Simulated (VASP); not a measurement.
# Be5Au (F-43m) in VASP: a series of runs

Runs on Be5Au. Level: r2SCAN. Tasks: single point.

Everything below comes from runs of VASP 6.6.1. Logs are shortened: lines on timing, memory, paths and dates and some standing lists are left out, and cuts for length are marked.

### 1 The cell of the first run

It takes space group F-43m (No. 216, cubic). The conventional cell has a = 6.098 Å, b = 6.098 Å, c = 6.098 Å, α = 90.00°, β = 90.00°, γ = 90.00°. Within 2.8 Å of Be (site symmetry 3m) lie 9 Be at 2.15 to 2.53 Å and 3 Au at 2.53 Å. Within 3.3 Å of Be (site symmetry -43m) lie 12 Be at 2.53 Å and 4 Au at 2.64 Å. Within 3.3 Å of Au (site symmetry -43m) lie 16 Be at 2.53 to 2.64 Å.

### 2 Single point, r2SCAN

POSCAR reads:

```
Be5Au
1.0
    0.0000000000      3.0487733110      3.0487733110
    3.0487733110      0.0000000000      3.0487733110
    3.0487733110      3.0487733110      0.0000000000
Be Au
5 1
Direct
    0.6247226446      0.6247226446      0.6247226446
    0.1258320663      0.6247226446      0.6247226446
    0.6247226446      0.6247226446      0.1258320663
    0.6247226446      0.1258320663      0.6247226446
    0.2500000000      0.2500000000      0.2500000000
    0.0000000000      0.0000000000      0.0000000000
```

INCAR.step1 reads:

```
PREC = Accurate
ENCUT = 520
ISMEAR = 0
SIGMA = 0.1
LREAL = False
LASPH = True
NELM = 100
NBANDS = 20
GGA = PE
ALGO = Normal
EDIFF = 1E-4
LWAVE = True
LCHARG = False
```

INCAR.step2 reads:

```
PREC = Accurate
ENCUT = 520
EDIFF = 1E-7
ISMEAR = 0
SIGMA = 0.1
LREAL = False
LASPH = True
NELM = 100
ALGO = Normal
ISIF = 2
LWAVE = False
LCHARG = False
METAGGA = R2SCAN
LMIXTAU = True
NBANDS = 20
ISTART = 1
```

KPOINTS reads:

```
Automatic mesh
0
Gamma
  10 10 10
```

Potentials or basis: VASP PAW PBE potentials, release 64 (Be, Au).

Command:

```console
$ cat potpaw_PBE.64/Be/POTCAR potpaw_PBE.64/Au/POTCAR > POTCAR
$ cp INCAR.step1 INCAR
$ mpirun -np 1 vasp_std > vasp.out
$ cp INCAR.step2 INCAR
$ mpirun -np 1 vasp_std > vasp.out
```

OUTCAR:

```text
PREC = Accurate
   ENCUT = 520
   EDIFF = 1E-7
   ISMEAR = 0
   LREAL = False
   LASPH = True
   NELM = 100
   ISIF = 2
   METAGGA = R2SCAN
   ISTART = 1

 ion  position               nearest neighbor table
   1  0.625  0.625  0.625-   2 2.15   3 2.15   4 2.15   2 2.16   4 2.16   3 2.16   6 2.53   6 2.53
                             6 2.53
   2  0.126  0.625  0.625-   1 2.15   3 2.15   4 2.15   4 2.16   3 2.16   1 2.16   6 2.53   6 2.53
                             6 2.53
   3  0.625  0.625  0.126-   1 2.15   2 2.15   4 2.15   4 2.16   2 2.16   1 2.16   6 2.53   6 2.53
                             6 2.53
   4  0.625  0.126  0.625-   1 2.15   2 2.15   3 2.15   2 2.16   3 2.16   1 2.16   6 2.53   6 2.53
                             6 2.53
   5  0.250  0.250  0.250-   6 2.64   6 2.64   6 2.64   6 2.64
   6  0.000  0.000  0.000-   2 2.53   3 2.53   4 2.53   1 2.53   1 2.53   1 2.53   4 2.53   2 2.53
                             4 2.53   3 2.53   2 2.53   3 2.53   5 2.64   5 2.64   5 2.64   5 2.64

  LATTYP: Found a face centered cubic cell.
 ALAT       =     6.0975466220

  Lattice vectors:

 A1 = (   0.0000000000,   3.0487733110,   3.0487733110)
 A2 = (   3.0487733110,   0.0000000000,   3.0487733110)
 A3 = (   3.0487733110,   3.0487733110,   0.0000000000)

Analysis of symmetry for initial positions (statically):
=====================================================================
 Subroutine PRICEL returns:
 Original cell was already a primitive cell.

 Routine SETGRP: Setting up the symmetry group for a
 face centered cubic supercell.

 Subroutine GETGRP returns: Found 24 space group operations
 (whereof 24 operations were pure point group operations)
 out of a pool of 48 trial point group operations.

The static configuration has the point symmetry T_d .

Analysis of symmetry for dynamics (positions and initial velocities):
=====================================================================
 Subroutine PRICEL returns:
 Original cell was already a primitive cell.

 Routine SETGRP: Setting up the symmetry group for a
 face centered cubic supercell.

 Subroutine GETGRP returns: Found 24 space group operations
 (whereof 24 operations were pure point group operations)
 out of a pool of 48 trial point group operations.

The dynamic configuration has the point symmetry T_d .

 Subroutine INISYM returns: Found 24 space group operations
 (whereof 24 operations are pure point group operations),
 and found     1 'primitive' translations

----------------------------------------------------------------------------------------

                                     Primitive cell

  volume of cell :      56.6768

[... 103 lines left out ...]
   ISYM   =      2    0-nonsym 1-usesym 2-fastsym
   POTIM  = 0.5000    time-step for ionic-motion
   TEBEG  =    0.0;   TEEND  =   0.0 temperature during run
   PSTRESS=    0.0 pullay stress
   NELECT =      21.0000    total number of electrons
   NUPDOWN=      -1.0000    fix difference up-down
   EMIN   =  10.00;   EMAX   =-10.00  energy-range for DOS
   EFERMI =   0.00;   METHOD = LEGACY
   ISMEAR =     0;   SIGMA  =   0.10  broadening in eV -4-tet -1-fermi 0-gaus
   EFERMI_NEDOS =   21; number of points for ismear=-14 and -15
   IALGO  =     38    algorithm
   IMIX   =      4    mixing-type and parameters
     AMIX     =   0.40;   BMIX     =  1.00
     AMIX_MAG =   1.60;   BMIX_MAG =  1.00
  volume/ion in A,a.u.               =       9.45        63.75
  Fermi-wavevector in a.u.,A,eV,Ry     =   1.175834  2.222005 18.811229  1.382586
  Thomas-Fermi vector in A             =   2.312208
   LORBIT       =      0    0 simple, 1 ext, 2 COOP (PROOUT), +10 PAW based schemes
   METAGGA = R2SCAN    functional components
   LHFCALC =     F    Hartree Fock is set to
   AEXX    =    0.0000 exact exchange contribution
   IVDW    =     0    specifies the selected vdW correction
   LEPSILON=     F    determine dielectric tensor
   LRPA    =     F    only Hartree local field effects (RPA)
 non-spin polarized calculation
 Gauss-broadening in eV      SIGMA  =   0.10
  energy-cutoff  :      520.00
  volume of cell :       56.68
 maximum number of plane-waves:      1542
   NGX = 17   NGY = 17   NGZ = 17

 number of electron      21.0000001 magnetization

 Free energy of the ion-electron system (eV)
  ---------------------------------------------------
  ext. energy  EPLUGINS =         0.00000000
  ---------------------------------------------------
  free energy    TOTEN  =       -72.85119222 eV

  energy without entropy =      -72.84562106  energy(sigma->0) =      -72.84840664

 E-fermi :   8.6961     XC(G=0): -12.1128

 val. band max:        8.6855466013   @ k =   0.2000   0.1000   0.0000
 cond. band min:       8.7918346096   @ k =  -0.4000   0.3000   0.1000
 fundamental gap:      0.1062880083
 Fermi energy:         8.6961119682

 k-point     1 :       0.0000    0.0000    0.0000
  band No.  band energies     occupation
      1      -3.9530      2.00000
      2       0.8216      2.00000
      3       0.8216      2.00000
      4       0.8216      2.00000
      5       1.3326      2.00000
      6       1.3326      2.00000
[... 541 lines left out ...]
     19      17.1847      0.00000
     20      17.5260      0.00000

 [... further k-points ...]

------------------------ aborting loop because EDIFF is reached ----------------------------------------

  FORCE on cell =-STRESS in cart. coord.  units (eV):
  Direction    XX          YY          ZZ          XY          YZ          ZX
  --------------------------------------------------------------------------------------
  -------------------------------------------------------------------------------------
  Total        0.0402939      0.0402939      0.0402939      0.0000000      0.0000000      0.0000000
  in kB        1.1390532      1.1390532      1.1390532      0.0000000      0.0000000      0.0000000
  external PRESSURE =       1.1390532 kB  Pullay stress =       0.0000000 kB

 VOLUME and BASIS-vectors are now :
 -----------------------------------------------------------------------------
  energy-cutoff  :      520.00
  volume of cell :       56.68
      direct lattice vectors                 reciprocal lattice vectors
     0.000000000  3.048773311  3.048773311    -0.164000386  0.164000386  0.164000386
     3.048773311  0.000000000  3.048773311     0.164000386 -0.164000386  0.164000386
     3.048773311  3.048773311  0.000000000     0.164000386  0.164000386 -0.164000386

 POSITION                                       TOTAL-FORCE (eV/Angst)
 -----------------------------------------------------------------------------------
      3.80928      3.80928      3.80928        -0.002115     -0.002115     -0.002115
      3.80928      2.28827      2.28827        -0.002115      0.002115      0.002115
      2.28827      2.28827      3.80928         0.002115      0.002115     -0.002115
      2.28827      3.80928      2.28827         0.002115     -0.002115      0.002115
      1.52439      1.52439      1.52439         0.000000      0.000000      0.000000
      0.00000      0.00000      0.00000         0.000000      0.000000      0.000000
 -----------------------------------------------------------------------------------
    total drift:                                0.000000      0.000000      0.000000

  FREE ENERGIE OF THE ION-ELECTRON SYSTEM (eV)
  ---------------------------------------------------
  free  energy   TOTEN  =       -72.8511922178 eV

  energy  without entropy=      -72.8456210645  energy(sigma->0) =      -72.84840664
```

OUTCAR.step1:

```text
PREC = Accurate
   ENCUT = 520
   ISMEAR = 0
   LREAL = False
   LASPH = True
[... 792 lines left out ...]
      2.28827      2.28827      3.80928         0.011898      0.011898     -0.011898
      2.28827      3.80928      2.28827         0.011898     -0.011898      0.011898
      1.52439      1.52439      1.52439        -0.000000     -0.000000     -0.000000
      0.00000      0.00000      0.00000        -0.000000     -0.000000     -0.000000
 -----------------------------------------------------------------------------------
    total drift:                                0.000000      0.000000      0.000000

  FREE ENERGIE OF THE ION-ELECTRON SYSTEM (eV)
  ---------------------------------------------------
  free  energy   TOTEN  =       -22.5938901760 eV

  energy  without entropy=      -22.5877905931  energy(sigma->0) =      -22.59084038
```

OSZICAR.step1:

```text
N       E                     dE             d eps       ncg     rms          rms(c)
DAV:   1     0.604583213930E+02    0.60458E+02   -0.88231E+03  1896   0.902E+02
DAV:   2    -0.247220539938E+02   -0.85180E+02   -0.80751E+02  2100   0.194E+02
DAV:   3    -0.277087102392E+02   -0.29867E+01   -0.29211E+01  2608   0.348E+01
DAV:   4    -0.277310080766E+02   -0.22298E-01   -0.22279E-01  2200   0.305E+00
DAV:   5    -0.277312208868E+02   -0.21281E-03   -0.21280E-03  2440   0.340E-01    0.154E+01
DAV:   6    -0.233627415963E+02    0.43685E+01   -0.28947E+01  1960   0.461E+01    0.147E+01
DAV:   7    -0.226621143099E+02    0.70063E+00   -0.26146E+00  2148   0.159E+01    0.343E+00
DAV:   8    -0.226079973289E+02    0.54117E-01   -0.22356E-01  2156   0.383E+00    0.781E-01
DAV:   9    -0.225948353326E+02    0.13162E-01   -0.13133E-02  2264   0.117E+00    0.262E-01
DAV:  10    -0.225938925645E+02    0.94277E-03   -0.10017E-03  2184   0.208E-01    0.423E-02
DAV:  11    -0.225938901760E+02    0.23885E-05   -0.42502E-05  1232   0.570E-02
   1 F= -.22593890E+02 E0= -.22590840E+02  d E =-.609958E-02
```

Wall time 2.9 min (1 thread of Intel Xeon 8259CL, shared host); peak memory 0.21 GiB.

What came out:

| Property | Result |
| --- | --- |
| Free energy | -72.8512 eV |
| Pressure | 0.1 GPa |
| Largest force | 0.004 eV/Å |
| Band gap on the k mesh | zero (an odd number of electrons rules out a gap without spin polarisation) |

Forces in eV/Å, atoms in the order of the input:
```
Be  -0.002 -0.002 -0.002
Be  -0.002  0.002  0.002
Be   0.002  0.002 -0.002
Be   0.002 -0.002  0.002
Be   0.000  0.000  0.000
Au   0.000  0.000  0.000
```

Caveat: the PAW data sets were made with another functional, which shifts forces and pressure a little; spin-orbit coupling is left out, which moves the levels of the heavy elements.

### 3 Single point, r2SCAN (9.73 Å³/atom)

This run uses another cell than the first one, of 9.73 Å³/atom.

Changes to POSCAR since step 2:

```diff
@@ -2,5 +2,5 @@
 1.0
-    0.0000000000      3.0487733110      3.0487733110
-    3.0487733110      0.0000000000      3.0487733110
-    3.0487733110      3.0487733110      0.0000000000
+    0.0000000000      3.0789611486      3.0789611486
+    3.0789611486      0.0000000000      3.0789611486
+    3.0789611486      3.0789611486      0.0000000000
 Be Au
```

INCAR.step1 reads:

```
PREC = Accurate ; ENCUT = 520
ISMEAR = 0 ; SIGMA = 0.1
LREAL = False ; LASPH = True
NELM = 100 ; NBANDS = 20
GGA = PE ; ALGO = Normal
EDIFF = 1E-4 ; LWAVE = True
LCHARG = False
```

INCAR.step2 reads:

```
PREC = Accurate ; ENCUT = 520
EDIFF = 1E-6 ; ISMEAR = 0
SIGMA = 0.1 ; LREAL = False
LASPH = True ; NELM = 100
ALGO = Normal ; ISIF = 2
LWAVE = False ; LCHARG = False
METAGGA = R2SCAN ; LMIXTAU = True
NBANDS = 20 ; ISTART = 1
```

KPOINTS is that of step 2.

Potentials or basis: VASP PAW PBE potentials, release 64 (Be, Au).

Command:

```console
$ cat potpaw_PBE.64/Be/POTCAR potpaw_PBE.64/Au/POTCAR > POTCAR
$ cp INCAR.step1 INCAR
$ mpirun -np 1 vasp_std > vasp.out
$ cp INCAR.step2 INCAR
$ mpirun -np 1 vasp_std > vasp.out
```

It took 2.4 min on 1 thread of Intel Xeon 8259CL, shared host; peak memory 0.22 GiB.

It converged, with:

```yaml
Free_energy: -72.8304 eV
Pressure: -3.9 GPa
Largest_force: 0.008 eV/Å
Band_gap_on_the_k_mesh: zero (an odd number of electrons rules out a gap without spin polarisation)
```

Forces on the atoms (eV/Å):
```
Be   0.005  0.005  0.005
Be   0.005 -0.005 -0.005
Be  -0.005 -0.005  0.005
Be  -0.005  0.005 -0.005
Be   0.000  0.000  0.000
Au   0.000  0.000  0.000
```

Levels at points of the mesh, in eV from the Fermi level:
| k point | band 7 | band 8 | band 9 | band 10 | band 11 | band 12 | band 13 | band 14 |
| --- | --- | --- | --- | --- | --- | --- | --- | --- |
| (0.00, 0.00, 0.00) | -4.49 | -1.49 | -1.49 | -1.49 | 1.44 | 1.80 | 1.80 | 1.80 |
| (0.50, 0.00, 0.00) | -6.65 | -3.97 | -2.76 | -2.76 | 0.74 | 0.74 | 1.71 | 4.39 |
| (0.50, 0.50, 0.00) | -6.57 | -5.11 | -5.11 | -3.73 | -1.77 | 4.58 | 5.39 | 5.39 |

Caveat: the cell stands under tension; the PAW data sets were made with another functional, which shifts forces and pressure a little; spin-orbit coupling is left out, which moves the levels of the heavy elements.

(Part 1 of 2 ends here.)

The gap in the log of VASP goes by the Fermi energy; the results here count the filled bands.